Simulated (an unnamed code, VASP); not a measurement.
**Cross-check of HfN between VASP and the unnamed code**

One calculation is typed for both programs; each brings its own data sets. How far apart do they land? The cell is taken from a series of runs on this material, whose earlier steps may have relaxed, scaled, displaced or heated it; both programs get it as it stands.

Main program and level: unnamed code; plane waves, with VASP 6.6.1 beside it; PBEsol.

## (1) Starting point

It takes space group F-43m (No. 216, cubic). The conventional cell has a = 4.867 Å, b = 4.867 Å, c = 4.867 Å, α = 90.00°, β = 90.00°, γ = 90.00°. Nearest to Hf lie 4 N at 2.11 Å. N has 4 Hf at 2.11 Å nearest. Farther neighbours and most contacts between anions are not listed.

## (2) the unnamed code: zone-centre phonons, PBEsol

The unnamed code runs on its default PAW (the set named soft_2) files.

Second derivatives magnify differences that forces hide, and they need a tight electronic threshold.

input.yaml

```yaml
crystal:
  lattice:
    - [0.0, 2.4336233554, 2.4336233554]
    - [2.4336233554, 0.0, 2.4336233554]
    - [2.4336233554, 2.4336233554, 0.0]
  atoms:
    - { symbol: Hf, position: [0.0, 0.0, 0.0] }
    - { symbol: "N", position: [0.75, 0.75, 0.75] }
kpoints:
  mp_grid: { grid: [18, 18, 18] }
hamiltonian:
  xc: pbesol
scf:
  occupations: { method: methfessel_paxton, width: 0.2 }
output:
  eigenvalues: true
phonons:
  method: dfpt
```

Run with:

```bash
> dft run input.yaml --threads 4 --pin off --max-ram 7168MiB --backend cpu --events-out ev --progress --plain --runs-dir out
```

Numbers of over 12 decimals in the logs are rounded to 6 here.

Output:

```text
zone centre: on kpoints.mp_grid the ground state, and the responses unless they are solved on pairs of k-points, stand on 480 of the mesh's 5832 k-points, reduced under 8 symmetry operations, with k and −k counted as one. Each operation leaves every solved displacement unchanged or reverses it
Engine: dft, x86_64-unknown-linux-gnu
Pseudopotentials: kind: paw
Pseudopotential: Hf, paw, valence charge 26, recommended cutoff 420 eV (normal), Hf.paw
Pseudopotential: N, paw, valence charge 5, recommended cutoff 420 eV (normal), N.paw
Functional definition: PBEsol
  exchange = pbesol_x
  correlation = pbesol_c
Crystal: 2 atoms, lattice volume = 28.826 Å³
Basis set: ecut = 420 eV, 537 PW (Γ), exchange–correlation on 48×48×48 points (8 copies of the dense FFT grid, shifted against one another)
Bands: 20, of which v1, the nominal top of the filled ones, is band 16 counted from 1 (15 counted from 0)
Symmetry: 24 space group operations
k-points: 480 of 5832 (irreducible under 8 space group operations, time reversal used)
Non-local potential: Hf, projectors of the file, l = 0: 3, l = 1: 2, l = 2: 2, l = 3: 3
Non-local potential: N, projectors of the file, l = 0: 2, l = 1: 2, l = 2: 1
PAW form: soft (Blöchl's): semilocal exchange-correlation on the pseudo side does not see the compensation charge
PAW frozen core: Hf, regenerated for the run's functional, and the local potential with it (the file was generated under x = pbe(κ = 0.804, μ = 0.219515), c = pbe(β = 0.066725))
PAW frozen core: N, regenerated for the run's functional, and the local potential with it (the file was generated under x = pbe(κ = 0.804, μ = 0.219515), c = pbe(β = 0.066725))
PAW one-centre angular grid: Hf, 590 points (default); XC on 64 Gauss nodes
PAW one-centre angular grid: N, 110 points (default); XC on 64 Gauss nodes
Initial density: superposition of atomic densities (neutral atoms: chi_scale 0, normalization atom), corrected by the library's trained network
Initial wavefunctions: pseudopotential atomic-orbital guess
Functional: x = pbesol(κ = 0.804, μ = 0.123457), c = pbesol(β = 0.046)
SCF iter   1: F=—  HF=-15979.590794 eV  |F-HF|=—  |Δ(HF+E_count)|=         —  Δρ=1.65e-2  dr2=8.33e-2  ethr=1.77e-3  ⟨swp⟩=4.1  Hψ=36767  notcnv=0
preconditioner: auto → Kerker (q_TF=auto, 2.762 Å⁻¹)  [metal: Δε(μ)=0.031 eV  Ē_g=18.374 eV  σ=0.200 eV  W_gap=0.13  n_scr=14 (ndim 8)  ℏωp=37.2 eV  f_vac=0.003  D(μ)=0.63/eV (n_scr^D=0)]
SCF iter   2: F=—  HF=-15979.571492 eV  |F-HF|=—  |Δ(HF+E_count)|=   1.93e-2  S|Δr|=    0.00e0  Δρ=3.25e-3  dr2=3.05e-3  ethr=2.69e-4  ⟨swp⟩=1.1  Hψ=13477  notcnv=0
SCF iter   3: F=—  HF=-15979.571305 eV  |F-HF|=—  |Δ(HF+E_count)|=   1.87e-4  S|Δr|=    0.00e0  Δρ=1.50e-3  dr2=4.64e-4  ethr=9.84e-6  ⟨swp⟩=2.5  Hψ=14807  notcnv=0
SCF iter   4: F=—  HF=-15979.571391 eV  |F-HF|=—  |Δ(HF+E_count)|=   8.64e-5  S|Δr|=    0.00e0  Δρ=7.07e-4  dr2=1.40e-4  ethr=1.50e-6  ⟨swp⟩=2.0  Hψ=16040  notcnv=0
SCF iter   5: F=—  HF=-15979.571356 eV  |F-HF|=—  |Δ(HF+E_count)|=   3.54e-5  S|Δr|=    0.00e0  Δρ=2.56e-4  dr2=2.24e-5  ethr=4.53e-7  ⟨swp⟩=2.0  Hψ=14167  notcnv=0
SCF iter   6: F=—  HF=-15979.571357 eV  |F-HF|=—  |Δ(HF+E_count)|=   1.01e-6  S|Δr|=    0.00e0  Δρ=8.08e-5  dr2=2.02e-6  ethr=7.24e-8  ⟨swp⟩=2.3  Hψ=13021  notcnv=0
SCF iter   7: F=—  HF=-15979.571356 eV  |F-HF|=—  |Δ(HF+E_count)|=   4.24e-7  S|Δr|=    0.00e0  Δρ=2.29e-5  dr2=1.14e-7  ethr=6.52e-9  ⟨swp⟩=2.0  Hψ=14928  notcnv=0
SCF iter   8: F=—  HF=-15979.571356 eV  |F-HF|=—  |Δ(HF+E_count)|=   1.14e-7  S|Δr|=    0.00e0  Δρ=4.55e-6  dr2=6.53e-9  ethr=3.68e-10  ⟨swp⟩=2.2  Hψ=16050  notcnv=0
SCF iter   9: F=—  HF=-15979.571356 eV  |F-HF|=—  |Δ(HF+E_count)|=  6.89e-10  S|Δr|=    0.00e0  Δρ=1.50e-6  dr2=1.06e-9  ethr=2.11e-11  ⟨swp⟩=2.0  Hψ=16364  notcnv=0
SCF iter  10: F=—  HF=-15979.571356 eV  |F-HF|=—  |Δ(HF+E_count)|=  2.51e-10  S|Δr|=    0.00e0  Δρ=3.74e-7  dr2=5.11e-11  ethr=3.41e-12  ⟨swp⟩=2.0  Hψ=16905  notcnv=0
SCF iter  11: F=-15979.571356 eV  HF=-15979.571356 eV  |F-HF|=3.64e-12  |Δ(HF+E_count)|=    0.00e0  S|Δr|=    0.00e0  Δρ=8.67e-8  dr2=2.16e-12  ethr=1.00e-12  ⟨swp⟩=5.8  Hψ=42472  notcnv=0
SCF 1 converged in 11 iterations: F = -15979.571356 eV  dr2 = 2.16e-12
  greatest PAW one-centre occupation: 0.998 electrons in one spin orbital (limit 2), on the Hf atom at site 0 (counted from 0), in its partial waves of l = 3
DFPT response loops at Γ: preconditioner auto → Kerker (q_TF=auto, 2.762 Å⁻¹) (partly filled bands, converged f_vac=0.008); β = 1.00, the filter's whole step (`scf.mixing.beta` (0.50) is not read by the response loops under this deck's `scf.mixing.preconditioner`; to damp them name `kerker` or `kerker_dos`, under which they read `scf.mixing.beta`, and type it under 1.00, their step now; both keys bind the ground state too); Broyden in place of MSR1
SCF converged after 11 iterations
Stability not checked: this state was not tested for a lower state beside it, because cold or Methfessel-Paxton smearing, or corrected tetrahedra, fill the levels in a way that the test cannot read (fill_not_monotonic; see scf.lower_state_search)
Free energy (F): -15979.571356 eV
Harris-Foulkes:  -15979.571356 eV  (|F-HF|=3.64e-12)
Internal energy: -15979.571255 eV  (E = F + TS)
E sigma→0 (E₀):  -15979.571331 eV
Entropy (-TS):   -0.000101 eV (-0.051 meV/atom)
Fermi energy:    18.210106 eV
--- Per-component energies (eV) ---
  E_band       = 17.946235
  E_kinetic    = 554.680510
  E_local      = -5584.457609  (includes V_loc(G=0)·N_el)
  E_nonlocal   = -1191.940988
  E_hartree    = 2591.172673
  E_xc         = -357.459708
  E_vxc        = -342.332015  (∫ρ·V_xc dr)
  E_paw        = -6930.161153  (= ΣΔE_a)
  E_vpaw       = 1399.650975  (= ΣTr[D̂ρ^β])
  E_aug_tail   = 0.000091  (compensation charges beyond the density's cutoff)
  E_ewald      = -5062.684262
  E_core_change = 1.279190  (= ΣΔE_core)
  E_smearing   = -0.000101  (= −TS)
  E_closure    = -0.000000  (closes the sum)
  Σ components = -15979.571356   (vs F -15979.571356, Δ=0.00e0)
--- Band table (eV; the first three rows and the last of 480) ---
  k-point 0: bands = [... 12 lower, 12.6206, 12.6206, 12.6206, 17.5818, 20.4415, 20.4415, 24.9449, 24.9449]
  k-point 1: bands = [... 12 lower, 12.5456, 12.6451, 12.6451, 17.7560, 20.3829, 20.3829, 24.8545, 25.0307]
  k-point 2: bands = [... 12 lower, 12.3658, 12.7139, 12.7139, 18.2225, 20.2431, 20.2431, 24.6195, 25.2309]
  k-point 479: bands = [... 12 lower, 12.3030, 13.1654, 14.6047, 16.8724, 19.6067, 21.8747, 23.3792, 24.9203]
--- Phonons (Γ-DFPT): 2 representative perturbations + reference, on 480 of 5832 k-points (Σ response iterations 6) ---
  k mesh reduced under 8 symmetry operations, with k and −k counted as one. Each operation leaves every solved displacement unchanged or reverses it
  ASR residual: 2.715e-5 → 0.000e0 eV/Å²; symmetrization residual: 2.139e-6 eV/Å²
  ASR residual per site (eV/Å²): 9.65e-6 2.72e-5
  Γ frequencies (cm⁻¹): 0.00 0.00 0.00 523.52 523.52 523.52
  non-analytic LO–TO correction: not included (Born effective charges unavailable; polar crystals: no LO–TO splitting at Γ)
```

Run time: 19 s. Hardware: 4 threads of AMD EPYC 7R13 (Zen 3), shared host; peak memory 1.1 GiB.

## (3) VASP: zone-centre phonons, PBEsol

The same cell, functional, mesh and smearing now go to VASP, with its own data sets.

Lines of VASP's logs that name or quote its potential files are left out.

INCAR

```
SYSTEM = HfN
PREC = Accurate
ENCUT = 600
EDIFF = 1E-08
NELM = 120
ISMEAR = 1
SIGMA = 0.2
LREAL = .FALSE.
ALGO = Normal
GGA = PS
NBANDS = 13
LASPH = .TRUE.
LORBIT = 11
LWAVE = .FALSE.
LCHARG = .FALSE.
ISIF = 2
IBRION = 8
GGA_COMPAT = .FALSE.
KPAR = 2
```

POSCAR

```
HfN
1.0
    0.0000000000      2.4336233554      2.4336233554
    2.4336233554      0.0000000000      2.4336233554
    2.4336233554      2.4336233554      0.0000000000
Hf N
1 1
Direct
    0.0000000000      0.0000000000      0.0000000000
    0.7500000000      0.7500000000      0.7500000000
```

KPOINTS

```
Automatic mesh
0
Gamma
18 18 18
0 0 0
```

The projector-augmented-wave data sets are Hf_pv and N (PBE family, release 64).

Run with:

```bash
> mpirun -np 2 vasp_std
```

Output:

```text
[banner, memory and clock lines left out]
running    2 mpi-ranks, on    1 nodes
 distrk:  each k-point on    1 cores,    2 groups
 distr:  one band on    1 cores,    1 groups

 POSCAR found type information on POSCAR HfN
 POSCAR found :  2 types and       2 ions
|                                                                             |
|               ----> ADVICE to this user running VASP <----                  |
|                                                                             |
|     You enforced a specific xc type in the INCAR file but a different       |
|     [... a line on the potential file left out ...]
|     I HOPE YOU KNOW WHAT YOU ARE DOING!                                     |
|                                                                             |

 LDA part: xc-table for (Slater+PW92), standard interpolation
 POSCAR, INCAR and KPOINTS ok, starting setup
 FFT: planning ... GRIDC
 FFT: planning ... GRID_SOFT
 FFT: planning ... GRID
 WAVECAR not read
 entering main loop
       N       E                     dE             d eps       ncg     rms          rms(c)
DAV:   1     0.449915921508E+02    0.44992E+02   -0.85332E+03  5070   0.118E+03
DAV:   2    -0.226989962200E+02   -0.67691E+02   -0.63313E+02  6740   0.262E+02
DAV:   3    -0.255550101368E+02   -0.28560E+01   -0.28391E+01  6338   0.459E+01
DAV:   4    -0.255738295592E+02   -0.18819E-01   -0.18813E-01  5678   0.420E+00
DAV:   5    -0.255740238776E+02   -0.19432E-03   -0.19432E-03  6160   0.387E-01    0.570E+01
DAV:   6    -0.223989183730E+02    0.31751E+01   -0.13078E+01  6122   0.263E+01    0.406E+01
DAV:   7    -0.222965138326E+02    0.10240E+00   -0.73764E-01  5468   0.772E+00    0.248E+01
DAV:   8    -0.222778078632E+02    0.18706E-01   -0.90445E-02  5710   0.293E+00    0.613E+00
DAV:   9    -0.222706280314E+02    0.71798E-02   -0.23589E-02  5685   0.119E+00    0.181E+00
DAV:  10    -0.222703900413E+02    0.23799E-03   -0.17547E-03  6141   0.385E-01    0.293E-01
DAV:  11    -0.222703593234E+02    0.30718E-04   -0.11687E-04  5675   0.108E-01    0.748E-02
DAV:  12    -0.222703567220E+02    0.26014E-05   -0.20099E-05  6321   0.369E-02    0.185E-02
DAV:  13    -0.222703565836E+02    0.13840E-06   -0.86317E-07  5774   0.948E-03    0.102E-02
DAV:  14    -0.222703565649E+02    0.18684E-07   -0.53606E-08  6370   0.218E-03    0.977E-04
DAV:  15    -0.222703565821E+02   -0.17177E-07   -0.97102E-09  3434   0.881E-04    0.796E-04
DAV:  16    -0.222703565840E+02   -0.19070E-08   -0.12128E-09  2555   0.406E-04
   1 F= -.22270357E+02 E0= -.22270371E+02  d E =0.427389E-04
 Linear response reoptimize wavefunctions to high precision
DAV:   1    -0.222703565815E+02    0.24809E-08   -0.97437E-11  2710   0.101E-04
DAV:   2    -0.222703565815E+02    0.30013E-10   -0.11023E-11  2550   0.358E-05
 Linear response DOF=           2
 Linear response progress:
  Degree of freedom:   1/  2
       N       E                     dE             d eps       ncg     rms          rms(c)
RMM:   1    -0.219943076148E+00   -0.21994E+00    0.35009E+00 24514   0.123E+01
RMM:   2    -0.214752764637E+00    0.51903E-02   -0.33372E-02 34266   0.141E+00    0.986E-01
RMM:   3    -0.214114681596E+00    0.63808E-03   -0.11144E-03 43602   0.173E-01    0.527E-01
RMM:   4    -0.213499228155E+00    0.61545E-03   -0.11430E-04 46414   0.774E-02    0.194E-01
RMM:   5    -0.213251696222E+00    0.24753E-03   -0.16565E-05 48551   0.316E-02    0.260E-02
RMM:   6    -0.213253358634E+00   -0.16624E-05   -0.27577E-06 46671   0.116E-02    0.158E-02
RMM:   7    -0.213251817549E+00    0.15411E-05   -0.28830E-07 51454   0.279E-03    0.150E-02
RMM:   8    -0.213248103529E+00    0.37140E-05    0.34928E-07 48055   0.110E-03    0.165E-03
RMM:   9    -0.213248009781E+00    0.93748E-07   -0.13178E-06 53141   0.477E-04    0.128E-03
RMM:  10    -0.213248373727E+00   -0.36395E-06   -0.20760E-06 48403   0.156E-04    0.117E-04
RMM:  11    -0.213248382439E+00   -0.87111E-08   -0.95478E-07 51438   0.625E-05    0.576E-05
RMM:  12    -0.213248418987E+00   -0.36549E-07   -0.58741E-07 53205   0.245E-05    0.171E-05
RMM:  13    -0.213248424782E+00   -0.57949E-08   -0.27667E-07 50577   0.927E-06    0.231E-05
RMM:  14    -0.213248431638E+00   -0.68560E-08   -0.14009E-07 41422   0.448E-06    0.724E-07
RMM:  15    -0.213248432311E+00   -0.67312E-09   -0.60910E-08 34580   0.245E-06    0.148E-06
 first order change of Fermi-energy   0.18358E-04
 force on displaced ion       1 direction 1 : -13.181  -0.000  -0.000
 Linear response progress:
  Degree of freedom:   2/  2
       N       E                     dE             d eps       ncg     rms          rms(c)
RMM:   1    -0.235889907087E+00   -0.23589E+00    0.16080E-01 51660   0.307E+00
RMM:   2    -0.233206383861E+00    0.26835E-02   -0.42247E-03 35474   0.468E-01    0.927E-01
RMM:   3    -0.234087285441E+00   -0.88090E-03   -0.98594E-04 33852   0.197E-01    0.538E-01
RMM:   4    -0.235822159148E+00   -0.17349E-02   -0.73022E-04 33806   0.176E-01    0.581E-02
RMM:   5    -0.235589245183E+00    0.23291E-03   -0.35730E-05 38297   0.406E-02    0.189E-02
RMM:   6    -0.235563735929E+00    0.25509E-04   -0.22696E-06 39841   0.688E-03    0.129E-02
RMM:   7    -0.235553588859E+00    0.10147E-04   -0.11033E-07 39579   0.194E-03    0.874E-03
RMM:   8    -0.235556713878E+00   -0.31250E-05   -0.16446E-08 40067   0.100E-03    0.426E-04
RMM:   9    -0.235556603608E+00    0.11027E-06   -0.17323E-09 42790   0.148E-04    0.219E-04
RMM:  10    -0.235556887603E+00   -0.28400E-06   -0.20563E-09 41689   0.895E-05    0.969E-05
RMM:  11    -0.235556735506E+00    0.15210E-06    0.20647E-09 39680   0.221E-05    0.970E-06
RMM:  12    -0.235556738178E+00   -0.26718E-08   -0.49515E-09 40147   0.526E-06    0.119E-05
 first order change of Fermi-energy   0.27782E-04
 force on displaced ion       2 direction 1 : -13.188  -0.000  -0.000
 Linear response finished
```

[end of part 1 of 2]

[Lines on the potential files, build, host, timing and source positions are cut from VASP's logs without a mark.]

[Logs are printed without paths, hosts, clocks, repeated set-up lines and the standing remarks that a program may print on its own settings, such as how far it seeks lower states.]

[Hosts, paths, dates, database ids (printed as entryN), source tags and the programs' standing remarks are cut or masked in the printed files.]

[VASP runs that did not converge can be left out without a line of their own.]
